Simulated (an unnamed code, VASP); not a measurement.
# Cross-check of NaTaO3 between VASP and the unnamed code, part 2 of 2

Aim: how closely do two programs agree when they are given the same cell, functional and k mesh? The cell is taken from a series of runs on this material, whose earlier steps may have relaxed, scaled, displaced or heated it; both programs get it as it stands.

VASP 6.6.1 and the unnamed code.

So far: The structure; VASP: dielectric response, LDA.

### Step 2. VASP: dielectric response, LDA (continued)

Level of this step: LDA; plane waves and PAW (Na_pv, Ta_pv, O) (VASP).

Numbers of over 12 decimals in the logs are rounded to 6 here.

OUTCAR, selected parts (step 2):

```text
ion  position               nearest neighbor table
   1  0.518  0.250  0.002-
   2  0.482  0.750  0.998-
   3  0.982  0.750  0.502-
   4  0.018  0.250  0.498-
   5  0.000  0.000  0.000-  13 1.98  17 1.98   9 1.98  10 1.98  15 1.98  19 1.98
   6  0.000  0.500  0.000-  14 1.98  18 1.98   9 1.98  10 1.98  16 1.98  20 1.98
   7  0.500  0.000  0.500-  15 1.98  19 1.98  11 1.98  12 1.98  17 1.98  13 1.98
   8  0.500  0.500  0.500-  16 1.98  20 1.98  11 1.98  12 1.98  18 1.98  14 1.98
   9  0.990  0.250  0.938-   5 1.98   6 1.98
  10  0.010  0.750  0.062-   5 1.98   6 1.98
  11  0.510  0.750  0.438-   7 1.98   8 1.98
  12  0.490  0.250  0.562-   7 1.98   8 1.98
  13  0.285  0.031  0.214-   5 1.98   7 1.98
  14  0.715  0.531  0.786-   6 1.98   8 1.98
  15  0.215  0.969  0.714-   7 1.98   5 1.98
  16  0.785  0.469  0.286-   8 1.98   6 1.98
  17  0.715  0.969  0.786-   5 1.98   7 1.98
  18  0.285  0.469  0.214-   6 1.98   8 1.98
  19  0.785  0.031  0.286-   7 1.98   5 1.98
  20  0.215  0.531  0.714-   8 1.98   6 1.98

  LATTYP: Found a simple orthorhombic cell.
 ALAT       =     5.4768000000
 B/A-ratio  =     1.0081069238
 C/A-ratio  =     1.4221808355

 Subroutine GETGRP returns: Found  8 space group operations
 (whereof  2 operations were pure point group operations)

The static configuration has the point symmetry S_2 .
 The point group associated with its full space group is D_2h.

 Found     27 irreducible k-points:

   k-points           NKPTS =     27   k-points in BZ     NKDIM =     27   number of bands    NBANDS=     92

   dimension x,y,z NGX =    42 NGY =   60 NGZ =   42
   dimension x,y,z NGXF=    84 NGYF=  120 NGZF=   84

   ENCUT  =  520.0 eV  38.22 Ry    6.18 a.u.  10.27 14.48 10.18*2*pi/ulx,y,z

   NELECT =     144.0000    total number of electrons

 k-points in reciprocal lattice and weights: Automatic mesh
   0.00000000  0.00000000  0.00000000       0.016
   0.25000000  0.00000000  0.00000000       0.031
   0.50000000  0.00000000  0.00000000       0.016
   0.00000000  0.25000000  0.00000000       0.031
   0.25000000  0.25000000  0.00000000       0.062
   0.50000000  0.25000000  0.00000000       0.031
   0.00000000  0.50000000  0.00000000       0.016
   0.25000000  0.50000000  0.00000000       0.031
   0.50000000  0.50000000  0.00000000       0.016
[...]
0.25000000  0.50000000  0.50000000       0.031
   0.50000000  0.50000000  0.50000000       0.016

 average (electrostatic) potential at core
       1 -43.8976       2 -43.8976       3 -43.8976       4 -43.8976       5 -40.9212
       6 -40.9212       7 -40.9212       8 -40.9212       9 -72.8424      10 -72.8424
      11 -72.8424      12 -72.8424      13 -72.8340      14 -72.8340      15 -72.8340
      16 -72.8340      17 -72.8340      18 -72.8340      19 -72.8340      20 -72.8340

  Total       -4.9453692     -5.1430306     -5.5345788      0.0000000      0.0000000      0.0000000
  in kB      -33.6408718    -34.9854627    -37.6489693      0.0000000      0.0000000      0.0000000
  external PRESSURE =     -35.4251013 kB  Pullay stress =       0.0000000 kB

  energy-cutoff  :      520.00
  volume of cell :      235.53
      direct lattice vectors                 reciprocal lattice vectors
     5.521200000  0.000000000  0.000000000     0.181120046  0.000000000  0.000000000
     0.000000000  7.789000000  0.000000000     0.000000000  0.128386186  0.000000000
     0.000000000  0.000000000  5.476800000     0.000000000  0.000000000  0.182588373

 POSITION                                       TOTAL-FORCE (eV/Angst)
 -----------------------------------------------------------------------------------
      2.85998      1.94725      0.01260         0.009088     -0.000000     -0.002859
      2.66122      5.84175      5.46420        -0.009088      0.000000      0.002859
      5.42182      5.84175      2.75100        -0.009088      0.000000     -0.002859
      0.09938      1.94725      2.72580         0.009088      0.000000      0.002859
      0.00000      0.00000      0.00000         0.000000      0.000000      0.000000
      0.00000      3.89450      0.00000         0.000000      0.000000      0.000000
      2.76060      0.00000      2.73840         0.000000      0.000000      0.000000
      2.76060      3.89450      2.73840         0.000000      0.000000      0.000000
      5.46544      1.94725      5.13943        -0.044164      0.000000     -0.023669
      0.05576      5.84175      0.33737         0.044164      0.000000      0.023669
      2.81636      5.84175      2.40103         0.044164     -0.000000     -0.023669
      2.70484      1.94725      3.07577        -0.044164      0.000000      0.023669
      1.57078      0.24146      1.17368         0.058876      0.040195      0.023178
      3.95042      4.13596      4.30312        -0.058876      0.040195     -0.023178
      1.18982      7.54754      3.91208        -0.058876     -0.040195      0.023178
      4.33138      3.65304      1.56472         0.058876     -0.040195     -0.023178
      3.95042      7.54754      4.30312        -0.058876     -0.040195     -0.023178
      1.57078      3.65304      1.17368         0.058876     -0.040195      0.023178
      4.33138      0.24146      1.56472         0.058876      0.040195     -0.023178
      1.18982      4.13596      3.91208        -0.058876      0.040195      0.023178
 -----------------------------------------------------------------------------------
    total drift:                                0.000000      0.000000     -0.000000

 MACROSCOPIC STATIC DIELECTRIC TENSOR (including local field effects in DFT)
 ------------------------------------------------------
           5.473979     0.000000     0.000000
           0.000000     5.361848     0.000000
           0.000000     0.000000     5.374577
 ------------------------------------------------------

 PIEZOELECTRIC TENSOR (including local field effects)  for field in x, y, z        (C/m^2)
          XX          YY          ZZ          XY          YZ          ZX
  --------------------------------------------------------------------------------
  x     0.00000     0.00000     0.00000     0.00000     0.00000     0.00000
  y     0.00000     0.00000     0.00000     0.00000     0.00000     0.00000
  z     0.00000     0.00000     0.00000     0.00000     0.00000     0.00000

 BORN EFFECTIVE CHARGES (including local field effects) (in |e|, cummulative output)
 ---------------------------------------------------------------------------------
 ion    1
    1     1.10409     0.00000    -0.05754
    2     0.00000     1.09967     0.00000
    3    -0.03890     0.00000     1.09139
 ion    2
    1     1.10409     0.00000    -0.05754
    2     0.00000     1.09967     0.00000
    3    -0.03890     0.00000     1.09139
 ion    3
    1     1.10409     0.00000     0.05754
    2     0.00000     1.09967     0.00000
    3     0.03890     0.00000     1.09139
 ion    4
    1     1.10409     0.00000     0.05754
    2     0.00000     1.09967     0.00000
    3     0.03890     0.00000     1.09139
 ion    5
    1     8.54602     0.00480    -0.75959
    2    -0.15544     8.46025    -0.91664
    3     0.76806     0.94655     8.43021
 ion    6
    1     8.54602    -0.00480    -0.75959
    2     0.15544     8.46025     0.91664
    3     0.76806    -0.94655     8.43021
 ion    7
    1     8.54602     0.00480     0.75959
    2    -0.15544     8.46025     0.91664
    3    -0.76806    -0.94655     8.43021
 ion    8
    1     8.54602    -0.00480     0.75959
    2     0.15544     8.46025    -0.91664
    3    -0.76806     0.94655     8.43021
 ion    9
    1    -1.56222     0.00000     0.11612
    2     0.00000    -6.36171     0.00000
    3    -0.11178     0.00000    -1.61458
 ion   10
    1    -1.56222     0.00000     0.11612
    2     0.00000    -6.36171     0.00000
    3    -0.11178     0.00000    -1.61458
 ion   11
    1    -1.56222     0.00000    -0.11612
    2     0.00000    -6.36171     0.00000
    3     0.11178     0.00000    -1.61458
 ion   12
    1    -1.56222     0.00000    -0.11612
    2     0.00000    -6.36171     0.00000
    3     0.11178     0.00000    -1.61458
 ion   13
    1    -4.04395    -0.02509    -2.39972
    2    -0.01104    -1.59911     0.01579
    3    -2.35682     0.00556    -3.95351
 ion   14
    1    -4.04395     0.02509    -2.39972
[...]
2     0.01104    -1.59911     0.01579
    3     2.35682     0.00556    -3.95351
```

### Step 3. The unnamed code: dielectric response, LDA

The unnamed code runs on its default PAW (the set named soft_2) files.

The same cell, functional (in two slightly different forms) and mesh now go to the unnamed code, which takes its cutoff from its data sets.

input.yaml

```yaml
crystal:
  lattice:
    - [5.5212, 0.0, 0.0]
    - [0.0, 7.789, 0.0]
    - [0.0, 0.0, 5.4768]
  atoms:
    - { symbol: Na, position: [0.518, 0.25, 0.0023] }
    - { symbol: Na, position: [0.482, 0.75, 0.9977] }
    - { symbol: Na, position: [0.982, 0.75, 0.5023] }
    - { symbol: Na, position: [0.018, 0.25, 0.4977] }
    - { symbol: Ta, position: [0.0, 0.0, 0.0] }
    - { symbol: Ta, position: [0.0, 0.5, 0.0] }
    - { symbol: Ta, position: [0.5, 0.0, 0.5] }
    - { symbol: Ta, position: [0.5, 0.5, 0.5] }
    - { symbol: O, position: [0.9899, 0.25, 0.9384] }
    - { symbol: O, position: [0.0101, 0.75, 0.0616] }
    - { symbol: O, position: [0.5101, 0.75, 0.4384] }
    - { symbol: O, position: [0.4899, 0.25, 0.5616] }
    - { symbol: O, position: [0.2845, 0.031, 0.2143] }
    - { symbol: O, position: [0.7155, 0.531, 0.7857] }
    - { symbol: O, position: [0.2155, 0.969, 0.7143] }
    - { symbol: O, position: [0.7845, 0.469, 0.2857] }
    - { symbol: O, position: [0.7155, 0.969, 0.7857] }
    - { symbol: O, position: [0.2845, 0.469, 0.2143] }
    - { symbol: O, position: [0.7845, 0.031, 0.2857] }
    - { symbol: O, position: [0.2155, 0.531, 0.7143] }
kpoints:
  mp_grid: { grid: [4, 4, 4] }
hamiltonian:
  xc: lda
scf:
  occupations: { method: fixed }
dielectric: {}
```

On the command line:

```bash
$ dft run input.yaml --threads 24 --pin off --max-ram 82944MiB --backend cuda --events-out ev --progress --plain --runs-dir out --devices 1 --max-vram 78GiB
```

Output:

```text
GPUs: using 1 of 1 available (devices: 1).
Engine: dft, aarch64-unknown-linux-gnu
Pseudopotentials: kind: paw
Pseudopotential: Na, paw, valence charge 9, recommended cutoff 420 eV (normal), Na.paw
Pseudopotential: Ta, paw, valence charge 13, recommended cutoff 420 eV (normal), Ta.paw
Pseudopotential: O, paw, valence charge 6, recommended cutoff 420 eV (normal), O.paw
Functional definition: SPW92
  exchange = slater_x
  correlation = pw_c
concurrent solve slots: 18 of 24 are kept, ahead of what memory takes: no pass of the eigensolver takes more rounds on 18
[...]
Crystal: 20 atoms, lattice volume = 235.528 Å³
Basis set: ecut = 420 eV, 4555 PW (Γ), exchange–correlation on 80×108×80 points (8 copies of the dense FFT grid, shifted against one another)
Bands: 100, of which v1, the nominal top of the filled ones, is band 80 counted from 1 (79 counted from 0)
Symmetry: 8 space group operations
k-points: 36 of 64 (irreducible under 1 space group operation, time reversal used)
Non-local potential: Na, projectors of the file, l = 0: 3, l = 1: 2, l = 2: 1
Non-local potential: Ta, projectors of the file, l = 0: 3, l = 1: 2, l = 2: 2, l = 3: 1
Non-local potential: O, projectors of the file, l = 0: 2, l = 1: 2, l = 2: 1
PAW form: soft (Blöchl's): semilocal exchange-correlation on the pseudo side does not see the compensation charge
PAW frozen core: Na, regenerated for the run's functional, and the local potential with it (the file was generated under x = pbe(κ = 0.804, μ = 0.219515), c = pbe(β = 0.066725))
PAW frozen core: Ta, regenerated for the run's functional, and the local potential with it (the file was generated under x = pbe(κ = 0.804, μ = 0.219515), c = pbe(β = 0.066725))
PAW frozen core: O, regenerated for the run's functional, and the local potential with it (the file was generated under x = pbe(κ = 0.804, μ = 0.219515), c = pbe(β = 0.066725))
PAW one-centre angular grid: Na, 110 points (default); XC on 64 Gauss nodes
PAW one-centre angular grid: Ta, 590 points (default); XC on 64 Gauss nodes
PAW one-centre angular grid: O, 110 points (default); XC on 64 Gauss nodes
Initial density: superposition of atomic densities (neutral atoms: chi_scale 0, normalization atom), corrected by the library's trained network
Initial wavefunctions: pseudopotential atomic-orbital guess
[...]
Functional: x = slater, c = lda
SCF iter   1: F=—  HF=-51284.306494 eV  |F-HF|=—  |Δ(HF+E_count)|=         —  Δρ=2.07e-2  dr2=9.48e-1  ethr=1.77e-3  ⟨swp⟩=4.5  Hψ=12315  notcnv=0  defer=606
preconditioner: auto → Resta (q_TF=auto, 2.558 Å⁻¹)  ε∞=4.1  [insulator: Δε(μ)=2.254 eV  Ē_g=15.060 eV  n_scr=62 (ndim 8)  ℏωp=26.5 eV  f_vac=0.021  ε∞_Penn≈4.1]
SCF iter   2: F=—  HF=-51284.085317 eV  |F-HF|=—  |Δ(HF+E_count)|=   2.21e-1  Δρ=6.88e-3  dr2=5.70e-2  ethr=5.93e-4  ⟨swp⟩=2.0  Hψ=5719  notcnv=0  defer=602
[...]
SCF iter  10: F=-51284.068308 eV  HF=-51284.068308 eV  |F-HF|=7.28e-12  |Δ(HF+E_count)|=  2.69e-10  Δρ=1.16e-7  dr2=2.74e-11  ethr=1.00e-12  ⟨swp⟩=11.4  Hψ=14469  notcnv=0
SCF 1 converged in 10 iterations: F = -51284.068308 eV  dr2 = 2.74e-11
  greatest PAW one-centre occupation: 1.000 electrons in one spin orbital (limit 2), on the Ta atom at site 7 (counted from 0), in its partial waves of l = 0
the response reads at least the filled bands of the reference SCF and the lowest empty band at each k-point, and that SCF's band table does not vouch for those bands. The notice of the band table in this run's record says why
[...]
DFPT response loops at Γ: preconditioner auto → Resta (q_TF=auto, 2.558 Å⁻¹)  ε∞=4.8 (no band partly filled); β = 1.00, the filter's whole step (`scf.mixing.beta` (0.50) is not read by the response loops at its default; to damp them type it under 1.00, their step now; it binds the ground state too); Broyden in place of MSR1
── the response to a field inside a basis, on 8×6×8 k-points: an SCF that follows is theirs, and a resumed run solves both again ──
[...]
Bands: 81, of which v1, the nominal top of the filled ones, is band 80 counted from 1 (79 counted from 0)
k-points: 48 of 384
[...]
Eigensolver: Dense (48 Hₖ)
[...]
SCF 1 converged in 5 iterations: F = -51283.886010 eV  dr2 = 3.41e-8
[...]
SCF converged after 10 iterations
[...]
k-point 35: bands = ["-59.5842", "-59.5842", "-59.5842", "-59.5842", "-41.0451", "-41.0451", "-41.0451", "-41.0451", "-26.2580", "-26.2580", "-26.2580", "-26.2580", "-26.2036", "-26.2036", "-26.2036", "-26.2036", "-26.1433", "-26.1433", "-26.1433", "-26.1433", "-13.6003", "-13.6003", "-13.6003", "-13.6003", "-13.5734", "-13.5734", "-13.5734", "-13.5734", "-13.5589", "-13.5589", "-13.5589", "-13.5589", "-9.1819", "- [...]
--- Dielectric response (ions clamped): 3 representative field directions + reference, inside a basis on a mesh of 384 k-points (Σ response iterations 15) ---
  ε∞ (high-frequency dielectric tensor):
        5.329395     0.000000     0.000000
        0.000000     5.295535     0.000000
        0.000000     0.000000     5.261874
  Born effective charges Z* (e; rows j = field, columns β = displacement):
    site 0:
         1.10150    0.00000   -0.05755
         0.00000    1.10124    0.00000
        -0.03916    0.00000    1.09136
    site 1:
         1.10150    0.00000   -0.05755
         0.00000    1.10124    0.00000
        -0.03916    0.00000    1.09136
    site 2:
         1.10150    0.00000    0.05755
         0.00000    1.10124    0.00000
         0.03916    0.00000    1.09136
    site 3:
         1.10150    0.00000    0.05755
         0.00000    1.10124    0.00000
         0.03916    0.00000    1.09136
    site 4:
         8.44078    0.00418   -0.73899
        -0.15359    8.41207   -0.90307
         0.75115    0.92533    8.34400
    site 5:
         8.44078   -0.00418   -0.73899
         0.15359    8.41207    0.90307
         0.75115   -0.92533    8.34400
    site 6:
         8.44078    0.00418    0.73899
        -0.15359    8.41207    0.90307
        -0.75115   -0.92533    8.34400
    site 7:
[...]
site 8:
[...]
site 9:
[...]
site 10:
[...]
site 11:
[...]
site 12:
[...]
site 13:
[...]
site 14:
[...]
site 15:
[...]
site 16:
[...]
site 17:
[...]
0.01190   -1.59329   -0.01637
        -2.33785   -0.00609   -3.91173
    site 18:
        -3.99154   -0.02605    2.37816
        -0.01190   -1.59329   -0.01637
         2.33785   -0.00609   -3.91173
    site 19:
        -3.99154    0.02605    2.37816
         0.01190   -1.59329    0.01637
         2.33785    0.00609   -3.91173
  Z* charge neutrality: 7.313e-3 e pre-enforcement
  solved inside a basis spanned on kpoints, on 8×6×8 k-points, taken by the longest dipole's decay: ε∞ is read to err by 1.6e-2, Z* by 8.1e-2 e (field_mesh: kpoints solves on kpoints); Z* is corrected for what the basis lacks
```

Wall time 12 s (1 × NVIDIA GB200 (shared by up to 2 runs) with 24 threads of Arm Neoverse V2, shared host); peak memory 5.1 GiB.

The column dr2 measures how far the density is from self-consistency, as an energy; F and HF (Harris–Foulkes) agree once it is small.

### Step 4. Differences

Known differences besides the potentials themselves: the two LDA forms differ slightly; fixed occupations in the unnamed code, narrow Gaussian smearing in VASP; VASP's response is taken on the typed mesh, the unnamed code refines its own for the field response alone; the data sets hold 160 valence electrons in the unnamed code (on its default PAW (the set named soft_2) files) and 144 in VASP; the cutoff is 420 eV in the unnamed code and 520 eV in VASP; VASP's log shows a relativistic correction to its local exchange, the unnamed code's none. Total energies have different zeros and are not compared.

The two programs side by side:

| quantity | unnamed code | VASP | difference |
| --- | --- | --- | --- |
| ε∞ xx | 5.33 | 5.47 | -2.64 % |
| ε∞ yy | 5.30 | 5.36 | -1.24 % |
| ε∞ zz | 5.26 | 5.37 | -2.10 % |
| Born charge of Na1 (mean of the diagonal) (e) | 1.10 | 1.10 | 0.00 |
| Born charge of Ta5 (mean of the diagonal) (e) | 8.40 | 8.48 | -0.08 |
| Born charge of O9 (mean of the diagonal) (e) | -3.17 | -3.18 | +0.01 |

### Step 5. Outcome

* difference in ε∞ xx (dielectric response, LDA): -2.6 %

The difference in ε∞ xx is -2.6 % (dielectric response, LDA), within the 5 % picked in this series as the mark of a large difference. The data sets hold unlike numbers of valence electrons (160 in the unnamed code and 144 in VASP), so part of the differences may come from the potentials. Such differences can come from data sets, numerical settings and the points named under the comparisons, not from the functional's error against experiment.

[Lines on the potential files, build, host, timing and source positions are cut from VASP's logs without a mark.]

[Logs are printed without paths, hosts, clocks, repeated set-up lines and the standing remarks that a program may print on its own settings, such as how far it seeks lower states.]

[Hosts, paths, dates, database ids (printed as entryN), source tags and the programs' standing remarks are cut or masked in the printed files.]

[VASP runs that did not converge can be left out without a line of their own.]
